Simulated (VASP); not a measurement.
# Al in VASP: further runs, part 2 of 3

VASP 6.6.1. The steps go on from the part before.

## 3. Relaxation of the atoms, LDA

INCAR reads:

```
SYSTEM = Al
ALGO = Normal ; DIPOL = 0.5 0.5 0.500
EDIFF = 1E-6 ; EDIFFG = -0.03
ENCUT = 520 ; GGA = CA
IBRION = 2 ; IDIPOL = 3
ISIF = 2 ; ISMEAR = 0
LASPH = .TRUE. ; LCHARG = .FALSE.
LDIPOL = .TRUE. ; LREAL = .FALSE.
LWAVE = .FALSE. ; NELM = 100
NSW = 70 ; PREC = Accurate
SIGMA = 0.1
```

KPOINTS reads:

```
k-points
0
G
  10 10 1
  0 0 0
```

POSCAR reads:

```
Al
1.0
    2.8171865510      0.0000000000      0.0000000000
    0.0000000000      2.8171865510      0.0000000000
    0.0000000000      0.0000000000     17.9841034282
Al
3
Selective dynamics
Direct
    0.5000000000      0.5000000000      0.3892326369  F F F
    0.0000000000      0.0000000000      0.5000000000  T T T
    0.5000000000      0.5000000000      0.6107673631  T T T
```

Potentials or basis: VASP PAW LDA potentials, release 64 (Al).

Run with:

```console
$ cat potpaw_LDA.64/Al/POTCAR > POTCAR
$ mpirun -np 1 vasp_std > vasp.out
```

OUTCAR:

```text
SYSTEM = Al
   EDIFF = 1E-6
   EDIFFG = -0.03
   ENCUT = 520
   GGA = CA
   IBRION = 2
   ISIF = 2
   ISMEAR = 0
   LASPH = .TRUE.
   LREAL = .FALSE.
   NELM = 100
   NSW = 70
   PREC = Accurate

 ion  position               nearest neighbor table
   1  0.500  0.500  0.389-   2 2.82   2 2.82   2 2.82   2 2.82
   2  0.000  0.000  0.500-   1 2.82   3 2.82   1 2.82   3 2.82   1 2.82   3 2.82   1 2.82   3 2.82

   3  0.500  0.500  0.611-   2 2.82   2 2.82   2 2.82   2 2.82

  LATTYP: Found a simple tetragonal cell.
 ALAT       =     2.8171865510
 C/A-ratio  =     6.3837105221

  Lattice vectors:

 A1 = (   2.8171865510,   0.0000000000,   0.0000000000)
 A2 = (   0.0000000000,   2.8171865510,   0.0000000000)
 A3 = (   0.0000000000,   0.0000000000,  17.9841034282)

Analysis of symmetry for initial positions (statically):
=====================================================================
 Subroutine PRICEL returns:
 Original cell was already a primitive cell.

 Routine SETGRP: Setting up the symmetry group for a
 simple tetragonal supercell.

 Subroutine GETGRP returns: Found 16 space group operations
 (whereof 16 operations were pure point group operations)
 out of a pool of 16 trial point group operations.

The static configuration has the point symmetry D_4h.

Analysis of symmetry for dynamics (positions and initial velocities):
=====================================================================
 Subroutine PRICEL returns:
 Original cell was already a primitive cell.

 Routine SETGRP: Setting up the symmetry group for a
 simple tetragonal supercell.

 Subroutine GETGRP returns: Found 16 space group operations
 (whereof 16 operations were pure point group operations)
 out of a pool of 16 trial point group operations.

The dynamic configuration has the point symmetry D_4h.

Analysis of constrained symmetry for selective dynamics:
=====================================================================
 Subroutine PRICEL returns:
 Original cell was already a primitive cell.

 Routine SETGRP: Setting up the symmetry group for a
 simple tetragonal supercell.

 Subroutine GETGRP returns: Found  8 space group operations
 (whereof  8 operations were pure point group operations)
 out of a pool of 16 trial point group operations.

The constrained configuration has the point symmetry C_4v.

 Subroutine INISYM returns: Found  8 space group operations
 (whereof  8 operations are pure point group operations),
 and found     1 'primitive' translations

----------------------------------------------------------------------------------------

                                     Primitive cell

  volume of cell :     142.7316

  direct lattice vectors                    reciprocal lattice vectors
     2.817186551  0.000000000  0.000000000     0.354964069  0.000000000  0.000000000
     0.000000000  2.817186551  0.000000000     0.000000000  0.354964069  0.000000000
     0.000000000  0.000000000 17.984103428     0.000000000  0.000000000  0.055604662

  length of vectors
     2.817186551  2.817186551 17.984103428     0.354964069  0.354964069  0.055604662

[... 77 lines left out ...]
   NELM   =    100;   NELMIN=  2; NELMDL= -5     # of ELM steps
   EDIFF  = 0.1E-05   stopping-criterion for ELM
   LREAL  =      F    real-space projection
   EDIFFG = -.3E-01   stopping-criterion for IOM
   NSW    =     70    number of steps for IOM
   IBRION =      2    ionic relax: 0-MD 1-quasi-New 2-CG
   NFREE  =      1    steps in history (QN), initial steepest desc. (CG)
   ISIF   =      2    stress and relaxation
   ISYM   =      2    0-nonsym 1-usesym 2-fastsym
   POTIM  = 0.5000    time-step for ionic-motion
   TEBEG  =    0.0;   TEEND  =   0.0 temperature during run
   PSTRESS=    0.0 pullay stress
   NELECT =       9.0000    total number of electrons
   NUPDOWN=      -1.0000    fix difference up-down
   EMIN   =  10.00;   EMAX   =-10.00  energy-range for DOS
   EFERMI =   0.00;   METHOD = LEGACY
   ISMEAR =     0;   SIGMA  =   0.10  broadening in eV -4-tet -1-fermi 0-gaus
   EFERMI_NEDOS =   21; number of points for ismear=-14 and -15
   IALGO  =     38    algorithm
   IMIX   =      4    mixing-type and parameters
     AMIX     =   0.40;   BMIX     =  1.00
     AMIX_MAG =   1.60;   BMIX_MAG =  1.00
  volume/ion in A,a.u.               =      47.58       321.07
  Fermi-wavevector in a.u.,A,eV,Ry     =   0.651602  1.231349  5.776830  0.424585
  Thomas-Fermi vector in A             =   1.721254
   LORBIT       =      0    0 simple, 1 ext, 2 COOP (PROOUT), +10 PAW based schemes
   GGA     = CA    functional components
   LHFCALC =     F    Hartree Fock is set to
   AEXX    =    0.0000 exact exchange contribution
   IVDW    =     0    specifies the selected vdW correction
   LEPSILON=     F    determine dielectric tensor
   LRPA    =     F    only Hartree local field effects (RPA)
 conjugate gradient relaxation of ions
 non-spin polarized calculation
 Gauss-broadening in eV      SIGMA  =   0.10
  energy-cutoff  :      520.00
  volume of cell :      142.73
 maximum number of plane-waves:      3872
 NGX is ok and might be reduce to    24
   NGX = 11   NGY = 11   NGZ = 67

--------------------------------------- Ionic step        1  -------------------------------------------

 number of electron       9.0000000 magnetization

 Free energy of the ion-electron system (eV)
  ---------------------------------------------------
  ext. energy  EPLUGINS =         0.00000000
  ---------------------------------------------------
  free energy    TOTEN  =       -11.50525890 eV

  energy without entropy =      -11.50100520  energy(sigma->0) =      -11.50313205

------------------------ aborting loop because EDIFF is reached ----------------------------------------

  FORCE on cell =-STRESS in cart. coord.  units (eV):
  Direction    XX          YY          ZZ          XY          YZ          ZX
  --------------------------------------------------------------------------------------
  -------------------------------------------------------------------------------------
  Total       -1.9499465     -1.9499465      1.1668806      0.0000000      0.0000000      0.0000000
  in kB      -21.8883620    -21.8883620     13.0983618      0.0000000      0.0000000      0.0000000
  external PRESSURE =     -10.2261208 kB  Pullay stress =       0.0000000 kB
[... 166 lines left out ...]
  FREE ENERGIE OF THE ION-ELECTRON SYSTEM (eV)
  ---------------------------------------------------
  free  energy   TOTEN  =       -11.5189568927 eV

  energy  without entropy=      -11.5140931142  energy(sigma->0) =      -11.51652500

 dipolmoment           0.000000      0.000000     -0.000311 electrons x Angstroem

--------------------------------------- Ionic step        6  -------------------------------------------

 number of electron       9.0000000 magnetization

 dipolmoment           0.000000      0.000000      0.000452 electrons x Angstroem

 Free energy of the ion-electron system (eV)
  ---------------------------------------------------
  ext. energy  EPLUGINS =         0.00000000
  ---------------------------------------------------
  free energy    TOTEN  =       -11.52160259 eV

  energy without entropy =      -11.51685232  energy(sigma->0) =      -11.51922745

 E-fermi :  -0.3075     XC(G=0):  -4.7021

 val. band max:       -0.3442882027   @ k =   0.5000   0.2000   0.0000
 cond. band min:      -0.2804027688   @ k =   0.5000   0.0000   0.0000
 fundamental gap:      0.0638854338
 Fermi energy:        -0.3074517818

 k-point     1 :       0.0000    0.0000    0.0000
  band No.  band energies     occupation
      1     -10.6350      2.00000
      2      -8.4520      2.00000
      3      -5.1462      2.00000
      4      -2.1290      2.00000
      5       1.6718      0.00000
      6       3.6981      0.00000
      7       4.2245      0.00000
      8       6.0280      0.00000
[... 210 lines left out ...]
 k-point    21 :       0.5000    0.5000    0.0000
  band No.  band energies     occupation
      1      -2.2945      2.00000
      2      -2.2945      2.00000
      3      -1.0294      2.00000
      4      -0.6489      2.00000
      5      -0.2780      0.67655
      6      -0.2780      0.67655
      7       1.2664      0.00000
      8       1.3614      0.00000

------------------------ aborting loop because EDIFF is reached ----------------------------------------

 vacuum level on the upper side and lower side of the slab       (xc-potential included)        -0.302        -0.258

  FORCE on cell =-STRESS in cart. coord.  units (eV):
  Direction    XX          YY          ZZ          XY          YZ          ZX
  --------------------------------------------------------------------------------------
  -------------------------------------------------------------------------------------
  Total       -1.9940388     -1.9940388      0.0003047      0.0000000      0.0000000      0.0000000
  in kB      -22.3833037    -22.3833037      0.0034205      0.0000000      0.0000000      0.0000000
  external PRESSURE =     -14.9210623 kB  Pullay stress =       0.0000000 kB
[... 18 lines left out ...]
  FREE ENERGIE OF THE ION-ELECTRON SYSTEM (eV)
  ---------------------------------------------------
  free  energy   TOTEN  =       -11.5216025878 eV

  energy  without entropy=      -11.5168523178  energy(sigma->0) =      -11.51922745

 reached required accuracy - stopping structural energy minimisation

 vacuum level on the upper side and lower side of the slab         4.093         4.114
```

CONTCAR:

```text
Al
   1.00000000000000
     2.8171865509999998    0.0000000000000000    0.0000000000000000
     0.0000000000000000    2.8171865509999998    0.0000000000000000
     0.0000000000000000    0.0000000000000000   17.9841034282000010
  Al
     3
Selective dynamics
Direct
     0.5000000000000000    0.5000000000000000    0.3892326368999974   F   F   F
     1.0000000000000000    0.0000000000000000    0.5034196734952827   T   T   T
     0.5000000000000000    0.5000000000000000    0.6172001462746275   T   T   T

  0.00000000E+00  0.00000000E+00  0.00000000E+00
  0.00000000E+00  0.00000000E+00  0.00000000E+00
  0.00000000E+00  0.00000000E+00  0.00000000E+00
```

Run time: 64 s. Hardware: 1 thread of Intel Xeon Platinum 8259CL at 2.50GHz (Skylake/Cascade Lake), shared host; peak memory 0.21 GiB.

What came out:

* Free energy: -11.5216 eV
* Energy gained by relaxing: 5.4 meV/atom
* Ionic steps: 6

Step by step:
| step | energy change (eV) | largest force on free atoms (eV/Å) | pressure (GPa) |
| --- | --- | --- | --- |
| 1 | 0.0000 | 0.2933 | -1.02 |
| 2 | -0.0037 | 0.2337 | -1.08 |
| 3 | -0.0101 | 0.1509 | -1.25 |
| 4 | -0.0108 | 0.1933 | -1.32 |
| 5 | -0.0137 | 0.1305 | -1.38 |
| 6 | -0.0163 | 0.0171 | -1.49 |

Final structure:
```
CELL_PARAMETERS angstrom
2.81719 0.00000 0.00000
0.00000 2.81719 0.00000
0.00000 0.00000 17.98410
ATOMIC_POSITIONS crystal
Al 0.50000 0.50000 0.38923
Al 0.00000 0.00000 0.50342
Al 0.50000 0.50000 0.61720
```

[end of part 2 of 3]
